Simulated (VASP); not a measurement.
# Cs2AgSbCl6 (Fm-3m) in VASP: single point with PBEsol

Aim: the single point of Cs2AgSbCl6 with PBEsol.

All numbers are computed with VASP 6.6.1; they aren't measurements. Logs are shortened: lines on timing, memory, paths and dates and some standing lists are left out, and cuts for length are marked.

## 1. The cell of the first run

Symmetry: Fm-3m, No. 225, cubic system. Conventional cell: a = 10.573 Å, b = 10.573 Å, c = 10.573 Å, α = 90.00°, β = 90.00°, γ = 90.00°. Cs (site symmetry -43m) has 12 Cl at 3.74 Å and 4 Ag at 4.58 Å and 4 Sb at 4.58 Å within 4.9 Å. Ag (site symmetry m-3m) has 6 Cl at 2.65 Å within 3.5 Å. Within 3.5 Å of Sb (site symmetry m-3m) lie 6 Cl at 2.64 Å. Within 3.5 Å of Cl (site symmetry 4mm) lie 1 Sb at 2.64 Å and 1 Ag at 2.65 Å.

## 2. Single point, PBEsol

POSCAR reads:

```
Cs2AgSbCl6
1.0
    0.0000000000      5.2864524455      5.2864524455
    5.2864524455      0.0000000000      5.2864524455
    5.2864524455      5.2864524455      0.0000000000
Cs Ag Sb Cl
2 1 1 6
Direct
    0.2500000000      0.2500000000      0.2500000000
    0.7500000000      0.7500000000      0.7500000000
    0.5000000000      0.5000000000      0.5000000000
    0.0000000000      0.0000000000      0.0000000000
    0.7502256610      0.2497743390      0.2497743390
    0.2497743390      0.7502256610      0.2497743390
    0.2497743390      0.7502256610      0.7502256610
    0.7502256610      0.2497743390      0.7502256610
    0.2497743390      0.2497743390      0.7502256610
    0.7502256610      0.7502256610      0.2497743390
```

INCAR.step1 reads:

```
ALGO = Normal
EDIFF = 1E-6
ENCUT = 520
GGA = PS
ISIF = 2
ISMEAR = 0
LASPH = True
LCHARG = True
LMAXMIX = 4
LREAL = False
LWAVE = False
NBANDS = 49
NELM = 60
PREC = Accurate
SIGMA = 0.02
```

KPOINTS.step1 reads:

```
k-points
0
Gamma
  6 6 6
```

INCAR.step2 reads:

```
ALGO = Normal
EDIFF = 1E-6
ENCUT = 520
GGA = PS
ICHARG = 11
ISIF = 2
ISMEAR = -5
LASPH = True
LCHARG = False
LMAXMIX = 4
LORBIT = 11
LREAL = False
LWAVE = False
NBANDS = 49
NEDOS = 1001
NELM = 60
PREC = Accurate
SIGMA = 0.02
```

KPOINTS.step2 reads:

```
k-points
0
Gamma
  9 9 9
```

Potentials or basis: VASP PAW PBE potentials, release 64 (Cs_sv, Ag, Sb, Cl).

Launch:

```bash
$ cat potpaw_PBE.64/Cs_sv/POTCAR potpaw_PBE.64/Ag/POTCAR potpaw_PBE.64/Sb/POTCAR potpaw_PBE.64/Cl/POTCAR > POTCAR
$ cp INCAR.step1 INCAR
$ cp KPOINTS.step1 KPOINTS
$ mpirun -np 1 vasp_std > vasp.out
$ cp INCAR.step2 INCAR
$ cp KPOINTS.step2 KPOINTS
$ mpirun -np 1 vasp_std > vasp.out
```

OUTCAR:

```text
EDIFF = 1E-6
   ENCUT = 520
   GGA = PS
   ICHARG = 11
   ISIF = 2
   ISMEAR = -5
   LASPH = True
   LORBIT = 11
   LREAL = False
   NELM = 60
   PREC = Accurate

 ion  position               nearest neighbor table
   1  0.250  0.250  0.250-
   2  0.750  0.750  0.750-
   3  0.500  0.500  0.500-   5 2.65   6 2.65   7 2.65   8 2.65   9 2.65  10 2.65
   4  0.000  0.000  0.000-   5 2.64   6 2.64   7 2.64   8 2.64   9 2.64  10 2.64
   5  0.750  0.250  0.250-   4 2.64   3 2.65
   6  0.250  0.750  0.250-   4 2.64   3 2.65
   7  0.250  0.750  0.750-   4 2.64   3 2.65
   8  0.750  0.250  0.750-   4 2.64   3 2.65
   9  0.250  0.250  0.750-   4 2.64   3 2.65
  10  0.750  0.750  0.250-   4 2.64   3 2.65

  LATTYP: Found a face centered cubic cell.
 ALAT       =    10.5729048910

  Lattice vectors:

 A1 = (   0.0000000000,   5.2864524455,   5.2864524455)
 A2 = (   5.2864524455,   0.0000000000,   5.2864524455)
 A3 = (   5.2864524455,   5.2864524455,   0.0000000000)

Analysis of symmetry for initial positions (statically):
=====================================================================
 Subroutine PRICEL returns:
 Original cell was already a primitive cell.

 Routine SETGRP: Setting up the symmetry group for a
 face centered cubic supercell.

 Subroutine GETGRP returns: Found 48 space group operations
 (whereof 48 operations were pure point group operations)
 out of a pool of 48 trial point group operations.

The static configuration has the point symmetry O_h .

Analysis of symmetry for dynamics (positions and initial velocities):
=====================================================================
 Subroutine PRICEL returns:
 Original cell was already a primitive cell.

 Routine SETGRP: Setting up the symmetry group for a
 face centered cubic supercell.

 Subroutine GETGRP returns: Found 48 space group operations
 (whereof 48 operations were pure point group operations)
 out of a pool of 48 trial point group operations.

The dynamic configuration has the point symmetry O_h .

 Subroutine INISYM returns: Found 48 space group operations
 (whereof 48 operations are pure point group operations),
 and found     1 'primitive' translations

----------------------------------------------------------------------------------------

                                     Primitive cell

  volume of cell :     295.4765

  direct lattice vectors                    reciprocal lattice vectors
     0.000000000  5.286452446  5.286452446    -0.094581386  0.094581386  0.094581386
     5.286452446  0.000000000  5.286452446     0.094581386 -0.094581386  0.094581386
     5.286452446  5.286452446  0.000000000     0.094581386  0.094581386 -0.094581386

  length of vectors
     7.476172745  7.476172745  7.476172745     0.163819766  0.163819766  0.163819766

  position of ions in fractional coordinates (direct lattice)
     0.250000000  0.250000000  0.250000000
     0.750000000  0.750000000  0.750000000
     0.500000000  0.500000000  0.500000000
     0.000000000  0.000000000  0.000000000
     0.750225661  0.249774339  0.249774339
     0.249774339  0.750225661  0.249774339
     0.249774339  0.750225661  0.750225661
     0.750225661  0.249774339  0.750225661
     0.249774339  0.249774339  0.750225661
     0.750225661  0.750225661  0.249774339

  ion indices of the primitive-cell ions
   primitive index   ion index
                 1           1
                 2           2
                 3           3
                 4           4
                 5           5
                 6           6
                 7           7
                 8           8
                 9           9
                10          10

----------------------------------------------------------------------------------------

 KPOINTS: k-points

Automatic generation of k-mesh.
 Grid dimensions read from file:
 generate k-points for:    9    9    9

 Generating k-lattice:

  Cartesian coordinates                     Fractional coordinates (reciprocal lattice)
    -0.010509043  0.010509043  0.010509043     0.111111111  0.000000000  0.000000000
     0.010509043 -0.010509043  0.010509043     0.000000000  0.111111111  0.000000000
     0.010509043  0.010509043 -0.010509043     0.000000000  0.000000000  0.111111111

  Length of vectors
     0.018202196  0.018202196  0.018202196

  Shift w.r.t. Gamma in fractional coordinates (k-lattice)
     0.000000000  0.000000000  0.000000000

 TETIRR: Found    115 inequivalent tetrahedra from     4374

 Subroutine IBZKPT returns following result:
 ===========================================

 Found     35 irreducible k-points:

 Following reciprocal coordinates:
            Coordinates               Weight
  0.000000  0.000000  0.000000      1.000000
  0.111111  0.000000  0.000000      8.000000
  0.222222  0.000000  0.000000      8.000000
  0.333333  0.000000  0.000000      8.000000
  0.444444  0.000000  0.000000      8.000000
  0.111111  0.111111  0.000000      6.000000
[... 16 lines left out ...]
 -0.333333  0.333333  0.000000     12.000000
  0.444444  0.444444  0.000000      6.000000
 [... further k-points ...]
   k-points           NKPTS =     35   k-points in BZ     NKDIM =     35   number of bands    NBANDS=     49
   number of dos      NEDOS =   1001   number of ions     NIONS =     10
   total plane-waves  NPLWV = 175616
   dimension x,y,z NGX =    56 NGY =   56 NGZ =   56
   dimension x,y,z NGXF=   112 NGYF=  112 NGZF=  112
   ions per type =               2   1   1   6
   NGX,Y,Z   is equivalent  to a cutoff of  12.45, 12.45, 12.45 a.u.
   NGXF,Y,Z  is equivalent  to a cutoff of  24.91, 24.91, 24.91 a.u.
 SYSTEM =  unknown system
   PREC   = accura    normal or accurate (medium, high low for compatibility)
   ISTART =      0    job   : 0-new  1-cont  2-samecut
   ICHARG =     11    charge: 1-file 2-atom 10-const
   ISPIN  =      1    spin polarized calculation?
   LNONCOLLINEAR =      F non collinear calculations
   LSORBIT =      F    spin-orbit coupling
   LASPH  =      T    aspherical Exc in radial PAW
   ENCUT  =  520.0 eV  38.22 Ry    6.18 a.u.  13.90 13.90 13.90*2*pi/ulx,y,z
   NELM   =     60;   NELMIN=  2; NELMDL=  0     # of ELM steps
   EDIFF  = 0.1E-05   stopping-criterion for ELM
   LREAL  =      F    real-space projection
[... 7 lines left out ...]
   TEBEG  =    0.0;   TEEND  =   0.0 temperature during run
   PSTRESS=    0.0 pullay stress
   NELECT =      76.0000    total number of electrons
   NUPDOWN=      -1.0000    fix difference up-down
   EMIN   =  10.00;   EMAX   =-10.00  energy-range for DOS
   EFERMI =   0.00;   METHOD = LEGACY
   ISMEAR =    -5;   SIGMA  =   0.02  broadening in eV -4-tet -1-fermi 0-gaus
   EFERMI_NEDOS =   21; number of points for ismear=-14 and -15
   IALGO  =     38    algorithm
   IMIX   =      4    mixing-type and parameters
     AMIX     =   0.40;   BMIX     =  1.00
     AMIX_MAG =   1.60;   BMIX_MAG =  1.00
  volume/ion in A,a.u.               =      29.55       199.40
  Fermi-wavevector in a.u.,A,eV,Ry     =   1.041130  1.967451 14.748063  1.083952
  Thomas-Fermi vector in A             =   2.175737
   LORBIT       =     11    0 simple, 1 ext, 2 COOP (PROOUT), +10 PAW based schemes
   GGA     = PS    functional components
   LHFCALC =     F    Hartree Fock is set to
   AEXX    =    0.0000 exact exchange contribution
   IVDW    =     0    specifies the selected vdW correction
   LEPSILON=     F    determine dielectric tensor
   LRPA    =     F    only Hartree local field effects (RPA)
 non-spin polarized calculation
 Fermi weights with tetrahedron method with Bloechl corrections
  energy-cutoff  :      520.00
  volume of cell :      295.48
 maximum number of plane-waves:      7996

 number of electron      75.9999988 magnetization

 Free energy of the ion-electron system (eV)
  ---------------------------------------------------
  ext. energy  EPLUGINS =         0.00000000
  ---------------------------------------------------
  free energy    TOTEN  =       -34.69688238 eV

  energy without entropy =      -34.69688238  energy(sigma->0) =      -34.69688238

 E-fermi :   2.3669     XC(G=0):  -8.6957

 val. band max:        2.3608599176   @ k =  -0.4444   0.4444   0.0000
 cond. band min:       3.5609744262   @ k =   0.4444   0.0000   0.0000
 fundamental gap:      1.2001145086
 Fermi energy:         2.3668659889

 k-point     1 :       0.0000    0.0000    0.0000
  band No.  band energies     occupation
      1     -18.5130      2.00000
      2     -18.4961      2.00000
      3     -13.1948      2.00000
      4     -12.5651      2.00000
      5     -12.5651      2.00000
      6     -12.5651      2.00000
[... 41 lines left out ...]
     48       7.8204      0.00000
     49       7.9452      0.00000

 k-point     2 :       0.1111    0.0000    0.0000
  band No.  band energies     occupation
      1     -18.5123      2.00000
      2     -18.4966      2.00000
      3     -13.1841      2.00000
      4     -12.5839      2.00000
      5     -12.5614      2.00000
      6     -12.5614      2.00000
[... 41 lines left out ...]
     48       7.7691      0.00000
     49       7.9631      0.00000

 k-point     3 :       0.2222    0.0000    0.0000
  band No.  band energies     occupation
      1     -18.5105      2.00000
      2     -18.4977      2.00000
      3     -13.1536      2.00000
      4     -12.6343      2.00000
      5     -12.5511      2.00000
      6     -12.5511      2.00000
[... 1081 lines left out ...]
     48       8.4558      0.00000
     49       8.7281      0.00000

 k-point    24 :       0.4444    0.4444    0.0000
  band No.  band energies     occupation
      1     -18.5060      2.00000
      2     -18.5002      2.00000
      3     -13.0705      2.00000
      4     -12.5911      2.00000
      5     -12.5773      2.00000
      6     -12.5773      2.00000
[... 41 lines left out ...]
     48       8.6587      0.00000
     49       8.9043      0.00000

 [... further k-points ...]
[... 5 lines left out ...]
  --------------------------------------------------------------------------------------
  -------------------------------------------------------------------------------------
  Total       -0.1132642     -0.1132642     -0.1132642      0.0000000      0.0000000      0.0000000
  in kB       -0.6141584     -0.6141584     -0.6141584      0.0000000      0.0000000      0.0000000
  external PRESSURE =      -0.6141584 kB  Pullay stress =       0.0000000 kB

 VOLUME and BASIS-vectors are now :
 -----------------------------------------------------------------------------
  energy-cutoff  :      520.00
  volume of cell :      295.48
      direct lattice vectors                 reciprocal lattice vectors
     0.000000000  5.286452446  5.286452446    -0.094581386  0.094581386  0.094581386
     5.286452446  0.000000000  5.286452446     0.094581386 -0.094581386  0.094581386
     5.286452446  5.286452446  0.000000000     0.094581386  0.094581386 -0.094581386

 POSITION                                       TOTAL-FORCE (eV/Angst)
 -----------------------------------------------------------------------------------
      2.64323      2.64323      2.64323         0.000000      0.000000      0.000000
      7.92968      7.92968      7.92968        -0.000000      0.000000     -0.000000
      5.28645      5.28645      5.28645         0.000000      0.000000      0.000000
      0.00000      0.00000      0.00000         0.000000      0.000000      0.000000
      2.64084      5.28645      5.28645        -0.008646      0.000000      0.000000
      5.28645      2.64084      5.28645         0.000000     -0.008646      0.000000
      7.93206      5.28645      5.28645         0.008646      0.000000      0.000000
      5.28645      7.93206      5.28645         0.000000      0.008646      0.000000
      5.28645      5.28645      2.64084         0.000000      0.000000     -0.008646
      5.28645      5.28645      7.93206         0.000000      0.000000      0.008646
 -----------------------------------------------------------------------------------
    total drift:                                0.000000      0.000000      0.000000

  FREE ENERGIE OF THE ION-ELECTRON SYSTEM (eV)
  ---------------------------------------------------
  free  energy   TOTEN  =       -34.6968823805 eV

  energy  without entropy=      -34.6968823805  energy(sigma->0) =      -34.69688238

 total charge

# of ion       s       p       d       tot
------------------------------------------
    1        1.842   4.698   0.020   6.559
    2        1.842   4.698   0.020   6.559
    3        0.239   0.194   9.318   9.751
    4        1.377   0.756   0.076   2.209
    5        1.592   3.484   0.000   5.076
    6        1.592   3.484   0.000   5.076
    7        1.592   3.484   0.000   5.076
    8        1.592   3.484   0.000   5.076
    9        1.592   3.484   0.000   5.076
   10        1.592   3.484   0.000   5.076
--------------------------------------------------
tot         14.854  31.249   9.434  55.537
```

Wall time 4.6 min (1 thread of AMD EPYC 9R45 (Zen 5), shared host); peak memory 0.68 GiB.

What came out:

* Valence electrons inside the program's atomic spheres: Cs 6.56; Ag 9.75; Sb 2.21; Cl 5.08

Caveat: the PAW data sets were made with another functional, which shifts forces and pressure a little; spin-orbit coupling is left out, which moves the levels of the heavy elements.
